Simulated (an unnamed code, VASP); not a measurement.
**Mn3O4 (Hausmannite): VASP beside the unnamed code**

Wanted: the spread between two codes on one cell, functional and k mesh. The cell is taken from a series of VASP runs on this material, whose earlier steps may have relaxed, scaled or displaced it; both programs get it as it stands.

Method: plane waves, with VASP 6.6.1 beside it; single point at PBE, DFT+U, in the unnamed code.

In doubt: warnings of the run leave room for a lower electronic state, so energies may not be the lowest and differences between runs may mislead.

**1. The structure**

Symmetry: I4_1/amd, No. 141, tetragonal system. The conventional cell has a = 5.765 Å, b = 5.765 Å, c = 9.442 Å, α = 90.00°, β = 90.00°, γ = 90.00°. Nearest to Mn lie 4 O at 2.04 Å. Nearest to Mn lie 6 O at 1.93 to 2.28 Å. O has 4 Mn at 1.93 to 2.28 Å nearest. Farther neighbours and most contacts between anions are not listed.

**2. The unnamed code: single point, PBE, DFT+U**

The unnamed code runs on its default PAW (the set named soft_2) files.

With cell and atoms fixed, the geometry can't cause a difference; cores, projectors, grids and the points listed under the comparison can.

input.yaml

```yaml
crystal:
  lattice:
    - [-2.8825, 2.8825, 4.721]
    - [2.8825, -2.8825, 4.721]
    - [2.8825, 2.8825, -4.721]
  atoms:
    - { symbol: Mn, position: [0.0, 0.0, 0.0], spin: 4.5 }
    - { symbol: Mn, position: [0.75, 0.25, 0.5], spin: -4.5 }
    - { symbol: Mn, position: [0.875, 0.625, 0.25], spin: 4.5 }
    - { symbol: Mn, position: [0.375, 0.625, 0.25], spin: 4.5 }
    - { symbol: Mn, position: [0.375, 0.625, 0.75], spin: 4.5 }
    - { symbol: Mn, position: [0.375, 0.125, 0.75], spin: 4.5 }
    - { symbol: O, position: [0.6061, 0.3839, 0.2222] }
    - { symbol: O, position: [0.1339, 0.4117, 0.2778] }
    - { symbol: O, position: [0.1617, 0.3839, 0.7778] }
    - { symbol: O, position: [0.1339, 0.8561, 0.7222] }
    - { symbol: O, position: [0.1439, 0.8661, 0.2778] }
    - { symbol: O, position: [0.6161, 0.3939, 0.7778] }
    - { symbol: O, position: [0.5883, 0.8661, 0.7222] }
    - { symbol: O, position: [0.6161, 0.8383, 0.2222] }
hamiltonian:
  xc: pbe
  pseudopotentials: { kind: paw }
  hubbard: { sites: [{ species: Mn, l: d, u_eff: 4.0 }] }
magnetization:
  spin_polarized: true
kpoints:
  mp_grid: { grid: [6, 6, 6] }
scf:
  occupations: { method: fermi_dirac, width: 0.05 }
  n_extra_bands: 22
output:
  forces: true
  stress: true
  eigenvalues: true
```

Started as:

```sh
> dft run input.yaml --threads 4 --pin off --max-ram 9216MiB --backend cpu --events-out ev --progress --plain --runs-dir out
```

Numbers of over 12 decimals in the logs are rounded to 6 here.

Log:

```text
Warning: the band count 91 (scf.n_extra_bands) hosts the net moment |M| = 18.0000 μB (N_el = 138) but caps the reachable moment at 2·n_bands − N_el = 44.0000 μB, below the 99 bands that the automatic rule leaves for it — a moment growing past the seed, or the majority channel's smearing tail, pins there with fewer empty majority states than that count leaves; raise or omit scf.n_extra_bands unless the cap is intended
Mn: projections on atomic orbitals take those of the free atom [Ne] 3s2 3p6 3d5 4s2, of charge +0.00 (hamiltonian.pseudopotentials.projection_atoms); the dataset's partial waves leave at most 9.0e-7 of an orbital's norm unspanned inside its sphere
O: projections on atomic orbitals take those of the free atom [He] 2s2 2p4, of charge +0.00 (hamiltonian.pseudopotentials.projection_atoms); the dataset's partial waves leave at most 1.9e-8 of an orbital's norm unspanned inside its sphere
scf.n_extra_bands = 22 over 69 filled bands (N_el = 138.0): the run solves 91 bands
Engine: dft, aarch64-unknown-linux-gnu
Pseudopotentials: kind: paw
Pseudopotential: Mn, paw, valence charge 15, recommended cutoff 420 eV (normal), Mn.paw
Pseudopotential: O, paw, valence charge 6, recommended cutoff 420 eV (normal), O.paw
Functional definition: PBE
  parameter kappa = 0.804
  parameter beta = 0.066725
  exchange = pbe_x(kappa = kappa, mu = beta*pi^2/3)
  correlation = pbe_c(beta = beta)
Crystal: 14 atoms, lattice volume = 156.903 Å³
Basis set: ecut = 420 eV, 3079 PW (Γ), exchange–correlation on 90×90×90 points (8 copies of the dense FFT grid, shifted against one another)
Bands: 91, of which v1, the nominal top of the filled ones, is band 69 counted from 1 (68 counted from 0)
Symmetry: 8 space group operations
Space group: I-4m2 (ITA 119), of the structure as read, at distance tolerance 5.4e-5 Å
Magnetic group: BNS 119.315 (UNI 975), of the structure as read, at distance tolerance 5.4e-5 Å
k-points: 30 of 216 (time reversal used)
Non-local potential: Mn, projectors of the file, l = 0: 3, l = 1: 2, l = 2: 3, l = 3: 1
Non-local potential: O, projectors of the file, l = 0: 2, l = 1: 2, l = 2: 1
PAW form: soft (Blöchl's): semilocal exchange-correlation on the pseudo side does not see the compensation charge
PAW one-centre angular grid: Mn, 590 points (default); XC on 64 Gauss nodes
PAW one-centre angular grid: O, 110 points (default); XC on 64 Gauss nodes
Initial density: superposition of atomic densities (chi_scale 0.1, normalization cell, long waves kept (reshape's long-wave potential 0.02 eV rms))
Starting moments: Σ|m| = 27 μB on 6 of 14 sites
Initial wavefunctions: pseudopotential atomic-orbital guess
Functional: x = pbe(κ = 0.804, μ = 0.219515), c = pbe(β = 0.066725)
SCF iter   1: F=—  HF=-27929.491027 eV  |F-HF|=—  |Δ(HF+E_count)|=         —  Δρ=8.86e-2 (↑8.86e-2 ↓8.16e-2)  dr2=3.59e1  dr2_m=9.59e-1  M=16.000 μB ∫|m|=26.528 μB  β_m=1.00  ethr=3.10e-3  ⟨swp⟩=6.1  Hψ=17252  notcnv=0  defer=45
preconditioner: auto → Kerker (q_TF=auto, 2.671 Å⁻¹)  [metal: Δε(μ)=0.007 eV  Ē_g=10.143 eV  σ=0.050 eV  W_gap=0.04  n_scr=60 (ndim 8)  ℏωp=28.1 eV  f_vac=0.000  D(μ)=2.45/eV (n_scr^D=14)]
spin=Collinear: Kerker preconditioning applied to the charge; magnetization (m = ρ↑ − ρ↓) channel mixes plain (no charge-response kernel on spin).
SCF iter   2: F=—  HF=-27925.899226 eV  |F-HF|=—  |Δ(HF+E_count)|=    3.59e0  Δρ=3.78e-2 (↑3.78e-2 ↓3.10e-2)  dr2=5.78e0  dr2_m=3.96e-1  M=16.000 μB ∫|m|=27.021 μB  β_m=1.00  ethr=3.10e-3  ⟨swp⟩=3.0  Hψ=12495  notcnv=0  defer=407
SCF iter   3: F=—  HF=-27925.500933 eV  |F-HF|=—  |Δ(HF+E_count)|=   3.98e-1  Δρ=2.08e-2 (↑2.08e-2 ↓1.58e-2)  dr2=1.82e0  dr2_m=6.40e-2  M=16.000 μB ∫|m|=26.935 μB  β_m=1.00  ethr=3.10e-3  ⟨swp⟩=2.2  Hψ=8253  notcnv=0  defer=383
SCF iter   4: F=—  HF=-27925.713712 eV  |F-HF|=—  |Δ(HF+E_count)|=   2.13e-1  Δρ=1.00e-2 (↑1.00e-2 ↓8.55e-3)  dr2=2.81e-1  dr2_m=2.92e-2  M=16.000 μB ∫|m|=26.823 μB  β_m=0.30  ethr=1.32e-3  ⟨swp⟩=3.6  Hψ=11788  notcnv=0  defer=380
SCF iter   5: F=—  HF=-27926.065469 eV  |F-HF|=—  |Δ(HF+E_count)|=   3.52e-1  Δρ=6.94e-3 (↑6.94e-3 ↓3.83e-3)  dr2=7.74e-2  dr2_m=2.57e-2  M=16.000 μB ∫|m|=26.706 μB  β_m=0.30  ethr=2.04e-4  ⟨swp⟩=3.2  Hψ=10823  notcnv=0  defer=392
SCF iter   6: F=—  HF=-27926.259673 eV  |F-HF|=—  |Δ(HF+E_count)|=   1.94e-1  Δρ=5.61e-3 (↑5.61e-3 ↓3.96e-3)  dr2=2.76e-2  dr2_m=2.52e-2  M=16.000 μB ∫|m|=26.607 μB  β_m=0.30  ethr=5.61e-5  ⟨swp⟩=2.8  Hψ=8294  notcnv=0  defer=392
SCF iter   7: F=—  HF=-27926.369077 eV  |F-HF|=—  |Δ(HF+E_count)|=   1.09e-1  Δρ=4.33e-3 (↑3.67e-3 ↓4.33e-3)  dr2=5.92e-3  dr2_m=2.12e-2  M=16.000 μB ∫|m|=26.524 μB  β_m=0.30  ethr=2.00e-5  ⟨swp⟩=2.9  Hψ=10056  notcnv=0  defer=392
SCF iter   8: F=—  HF=-27926.440187 eV  |F-HF|=—  |Δ(HF+E_count)|=   7.11e-2  Δρ=4.31e-3 (↑4.31e-3 ↓3.65e-3)  dr2=1.46e-3  dr2_m=2.25e-2  M=16.000 μB ∫|m|=26.444 μB  β_m=0.30  ethr=4.29e-6  ⟨swp⟩=2.4  Hψ=10494  notcnv=0  defer=386
SCF iter   9: F=—  HF=-27926.481674 eV  |F-HF|=—  |Δ(HF+E_count)|=   4.15e-2  Δρ=4.08e-3 (↑4.08e-3 ↓3.40e-3)  dr2=9.65e-4  dr2_m=1.99e-2  M=16.000 μB ∫|m|=26.381 μB  β_m=0.30  ethr=1.06e-6  ⟨swp⟩=2.4  Hψ=10166  notcnv=0  defer=384
SCF iter  10: F=—  HF=-27926.507917 eV  |F-HF|=—  |Δ(HF+E_count)|=   2.62e-2  Δρ=3.39e-3 (↑3.15e-3 ↓3.39e-3)  dr2=5.48e-4  dr2_m=1.52e-2  M=16.000 μB ∫|m|=26.332 μB  β_m=0.30  ethr=6.99e-7  ⟨swp⟩=2.5  Hψ=10797  notcnv=0  defer=383
[...]
Mixer restart at iter 11: flushing history
spin-set hold released at iteration 11 (site moments contracting): the magnetisation degrees of freedom join the quasi-Newton model from the next iteration; the mixer history was flushed
SCF iter  12: F=—  HF=-27926.537588 eV  |F-HF|=—  |Δ(HF+E_count)|=   1.22e-2  Δρ=3.19e-3 (↑3.19e-3 ↓2.27e-3)  dr2=1.43e-3  dr2_m=1.07e-2  M=16.000 μB ∫|m|=26.249 μB  β_m=0.42  ethr=3.97e-7  ⟨swp⟩=2.4  Hψ=9068  notcnv=0  defer=383
SCF iter  13: F=—  HF=-27926.559995 eV  |F-HF|=—  |Δ(HF+E_count)|=   2.24e-2  Δρ=1.23e-3 (↑1.23e-3 ↓1.20e-3)  dr2=2.99e-4  dr2_m=2.06e-3  M=16.000 μB ∫|m|=26.127 μB  β_m=0.70  ethr=3.97e-7  ⟨swp⟩=2.6  Hψ=11565  notcnv=0  defer=384
SCF iter  14: F=—  HF=-27926.562931 eV  |F-HF|=—  |Δ(HF+E_count)|=   2.94e-3  Δρ=4.59e-4 (↑4.59e-4 ↓1.27e-4)  dr2=2.97e-4  dr2_m=1.05e-4  M=16.000 μB ∫|m|=26.063 μB  β_m=0.67  ethr=2.17e-7  ⟨swp⟩=2.5  Hψ=10611  notcnv=0  defer=376
SCF iter  15: F=—  HF=-27926.562926 eV  |F-HF|=—  |Δ(HF+E_count)|=   4.84e-6  Δρ=1.39e-4 (↑1.39e-4 ↓1.34e-4)  dr2=9.85e-5  dr2_m=5.91e-6  M=16.000 μB ∫|m|=26.053 μB  β_m=0.77  ethr=2.15e-7  ⟨swp⟩=2.1  Hψ=8799  notcnv=0  defer=370
SCF iter  16: F=—  HF=-27926.562916 eV  |F-HF|=—  |Δ(HF+E_count)|=   1.01e-5  Δρ=4.79e-5 (↑3.84e-5 ↓4.79e-5)  dr2=1.69e-5  dr2_m=6.45e-7  M=16.000 μB ∫|m|=26.053 μB  β_m=0.89  ethr=7.13e-8  ⟨swp⟩=1.8  Hψ=6627  notcnv=0  defer=373
SCF iter  17: F=—  HF=-27926.562913 eV  |F-HF|=—  |Δ(HF+E_count)|=   2.69e-6  Δρ=2.97e-5 (↑2.13e-5 ↓2.97e-5)  dr2=8.22e-6  dr2_m=1.35e-7  M=16.000 μB ∫|m|=26.053 μB  β_m=0.85  ethr=1.23e-8  ⟨swp⟩=2.0  Hψ=9023  notcnv=0  defer=373
SCF iter  18: F=—  HF=-27926.562912 eV  |F-HF|=—  |Δ(HF+E_count)|=   1.34e-6  Δρ=1.79e-5 (↑1.79e-5 ↓1.71e-5)  dr2=2.48e-6  dr2_m=2.78e-8  M=16.000 μB ∫|m|=26.053 μB  β_m=0.92  ethr=5.96e-9  ⟨swp⟩=2.0  Hψ=8385  notcnv=0  defer=373
SCF iter  19: F=—  HF=-27926.562911 eV  |F-HF|=—  |Δ(HF+E_count)|=   4.95e-7  Δρ=7.09e-6 (↑7.09e-6 ↓5.80e-6)  dr2=2.21e-7  dr2_m=4.50e-9  M=16.000 μB ∫|m|=26.053 μB  β_m=0.91  ethr=1.80e-9  ⟨swp⟩=2.0  Hψ=7332  notcnv=0  defer=373
SCF iter  20: F=-27926.562911 eV  HF=-27926.562911 eV  |F-HF|=3.51e-8  |Δ(HF+E_count)|=   1.14e-8  Δρ=3.49e-6 (↑3.49e-6 ↓3.40e-6)  dr2=4.73e-8  dr2_m=1.78e-9  M=16.000 μB ∫|m|=26.053 μB  ethr=7.25e-11  ⟨swp⟩=11.2  Hψ=22722  notcnv=0
SCF 1 converged in 20 iterations: F = -27926.562911 eV  dr2 = 4.73e-8
  greatest PAW one-centre occupation: 1.004 electrons in one spin orbital (limit 2), on the Mn atom at site 1 (counted from 0), in its partial waves of l = 1
WARN: an SCF from antiferromagnetic starting moments (4.54, -4.51, -4.50, -4.50, 4.50, 4.50, 0.00, 0.00, 0.00, 0.00, 0.00, 0.00, 0.00, 0.00 Bohr magnetons, atom by atom) was not made, by what the run has read of turns of its moments that order reads lower: the deck asks for what bars it, or types moments that do (magnetization.spin_polarized, in the input reference, names some of the keys), or the run goes by scf.lower_state_search: light, the default, which as a rule tries one only behind a close that has lost an order of both signs, or on which an open d or half-filled 4f shell of a PAW file has lost a moment that was set nearer to Hund's than to what is left; [rest of the remark cut]
SCF converged after 20 iterations
Magnetization: 16.0000 μB (77.0000 up, 61.0000 down)
Absolute magnetization: 26.0878 μB (∫|ρ↑−ρ↓|, with the PAW one-centre terms)
Spin contamination: 5.1300 ħ² per cell (⟨S²⟩ above its minimum at these occupations)
Per-site moments (μB) at R_I (Å): [(4.029775, 0.841669), (-4.002441, 0.841669), (3.364018, 0.796155), (3.364018, 0.796155), (3.364018, 0.796155), (3.364018, 0.796155), (-0.000104432, 0.796155), (0.014155, 0.796155), (-0.000104432, 0.796155), (0.014155, 0.796155), (0.014155, 0.796155), (-0.000104432, 0.796155), (0.014155, 0.796155), (-0.000104432, 0.796155)]
Free energy (F): -27926.562911 eV
Harris-Foulkes:  -27926.562911 eV  (|F-HF|=3.51e-8)
Internal energy: -27926.562905 eV  (E = F + TS)
E sigma→0 (E₀):  -27926.562908 eV
Entropy (-TS):   -0.000006 eV (-0.000 meV/atom)
Fermi energy:    10.905656 eV
--- Per-component energies (eV) ---
  E_band       = -1817.421734
  E_kinetic    = 3191.294635
  E_local      = -15914.512554  (includes V_loc(G=0)·N_el)
  E_nonlocal   = 1874.188574
  E_hartree    = 6390.217163
  E_xc         = -1260.491524
  E_vxc        = -1610.264432  (∫ρ·V_xc dr)
  E_hubbard    = 7.412562  (on-site DFT+U / exact-exchange correction)
  E_vhub       = -46.562667  (the Hubbard potential's part of the band-sum identity)
  E_paw        = -9080.164021  (= ΣΔE_a)
  E_vpaw       = -2092.014368  (= ΣTr[D̂ρ^β])
  E_aug_tail   = 0.019628  (compensation charges beyond the density's cutoff)
  E_ewald      = -13134.527368
  E_smearing   = -0.000006  (= −TS)
  E_closure    = 0.000000  (closes the sum)
  Σ components = -27926.562911   (vs F -27926.562911, Δ=0.00e0)
--- Forces (eV/Å), atoms counted from 1 ---
  atom   1  Mn     0.00000000     0.00000000     0.00000000
  atom   2  Mn    -0.00000000    -0.00000000    -0.00000000
  atom   3  Mn     0.00000000    -0.19716251    -0.06905945
  atom   4  Mn    -0.19716251    -0.00000000     0.06905945
  atom   5  Mn     0.00000000     0.19716251    -0.06905945
  atom   6  Mn     0.19716251    -0.00000000     0.06905945
  atom   7  O     -0.00000000     0.31069026     0.01417238
  atom   8  O     -0.30704477    -0.00000000    -0.02532312
  atom   9  O      0.00000000    -0.31069026     0.01417238
  atom  10  O      0.30704477    -0.00000000    -0.02532312
  atom  11  O     -0.00000000    -0.30704477     0.02532312
  atom  12  O     -0.31069026     0.00000000    -0.01417238
  atom  13  O     -0.00000000     0.30704477     0.02532312
  atom  14  O      0.31069026     0.00000000    -0.01417238
  max |Σ_I F_I| component: 1.11e-16 eV/Å
--- Stress (GPa, compression-positive) ---
       10.285483      -0.000000       0.000000
       -0.000000      10.285483      -0.000000
        0.000000      -0.000000       7.637625
  P = ⅓ Tr σ = 9.4029 GPa (94.029 kbar)
--- Band table (eV; the first three rows and the last of 60) ---
  k-point 0 ↑: bands = [... 65 lower, 7.6438, 7.7679, 7.7679, 7.9201, 7.9201, 8.7308, 8.9776, 8.9776, ... 18 higher]
  k-point 1 ↑: bands = [... 65 lower, 7.6671, 7.8402, 8.0192, 8.0680, 8.1069, 8.8233, 8.9012, 9.0039, ... 18 higher]
  k-point 2 ↑: bands = [... 65 lower, 7.8573, 8.0671, 8.1585, 8.2646, 8.4815, 8.9514, 8.9906, 9.0604, ... 18 higher]
  k-point 29 ↓: bands = [... 65 lower, 13.7213, 13.9481, 13.9481, 14.0571, 14.0874, 14.0874, 14.0955, 14.3200, ... 18 higher]
Occupation matrices written to <dir>
```

It took 47 s on 4 threads of Arm Neoverse V2, shared host; peak memory 1.1 GiB.

The run ends at a pressure of 9.40 GPa, with forces up to 0.31 eV/Å.

(Continued in part 2 of 2.)

[Lines on the potential files, build, host, timing and source positions are cut from VASP's logs without a mark.]

[Logs are printed without paths, hosts, clocks, repeated set-up lines and the standing remarks that a program may print on its own settings, such as how far it seeks lower states.]

[Hosts, paths, dates, database ids (printed as entryN), source tags and the programs' standing remarks are cut or masked in the printed files.]
